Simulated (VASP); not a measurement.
Here is a VASP 6.6.1 calculation.

Contents of INCAR:

```
SYSTEM = K2LiAlH6
  ALGO = Normal
  EDIFF = 1E-6
  ENCUT = 520
  GGA = PS
  ISIF = 2
  ISMEAR = 0
  LASPH = .True.
  LCHARG = .False.
  LREAL = .False.
  LWAVE = .False.
  NBANDS = 26
  NELM = 100
  PREC = Accurate
  SIGMA = 0.02
```

The input KPOINTS:

```
k-points
0
Gamma
  6 6 6
  0 0 0
```

The input POSCAR:

```
K2LiAlH6
1.0
    0.0000000000      3.8567713308      3.8567713308
    3.8567713308      0.0000000000      3.8567713308
    3.8567713308      3.8567713308      0.0000000000
K Li Al H
2 1 1 6
Direct
    0.7500000000      0.7500000000      0.7500000000
    0.2500000000      0.2500000000      0.2500000000
    0.5000000000      0.5000000000      0.5000000000
    0.0000000000      0.0000000000      0.0000000000
    0.7688572767      0.2311427233      0.2311427233
    0.7688572767      0.2311427233      0.7688572767
    0.2311427233      0.7688572767      0.7688572767
    0.2311427233      0.7688572767      0.2311427233
    0.2311427233      0.2311427233      0.7688572767
    0.7688572767      0.7688572767      0.2311427233
```

Potentials or basis: VASP PAW PBE potentials, release 64 (K_sv, Li_sv, Al, H).

Command:

```bash
$ cat potpaw_PBE.64/K_sv/POTCAR potpaw_PBE.64/Li_sv/POTCAR potpaw_PBE.64/Al/POTCAR potpaw_PBE.64/H/POTCAR > POTCAR
$ mpirun -np 1 vasp_std > vasp.out
```

Predict the band gap on the k mesh.

2.34 eV, indirect (least direct gap 2.90 eV).

 A k mesh can miss the band edges.

Time and hardware: the PBEsol single point behind this (10 atoms in its input) needed 39 s of wall time on one MPI rank of Intel Xeon Platinum 8488C (Sapphire Rapids). The host was shared with other jobs.
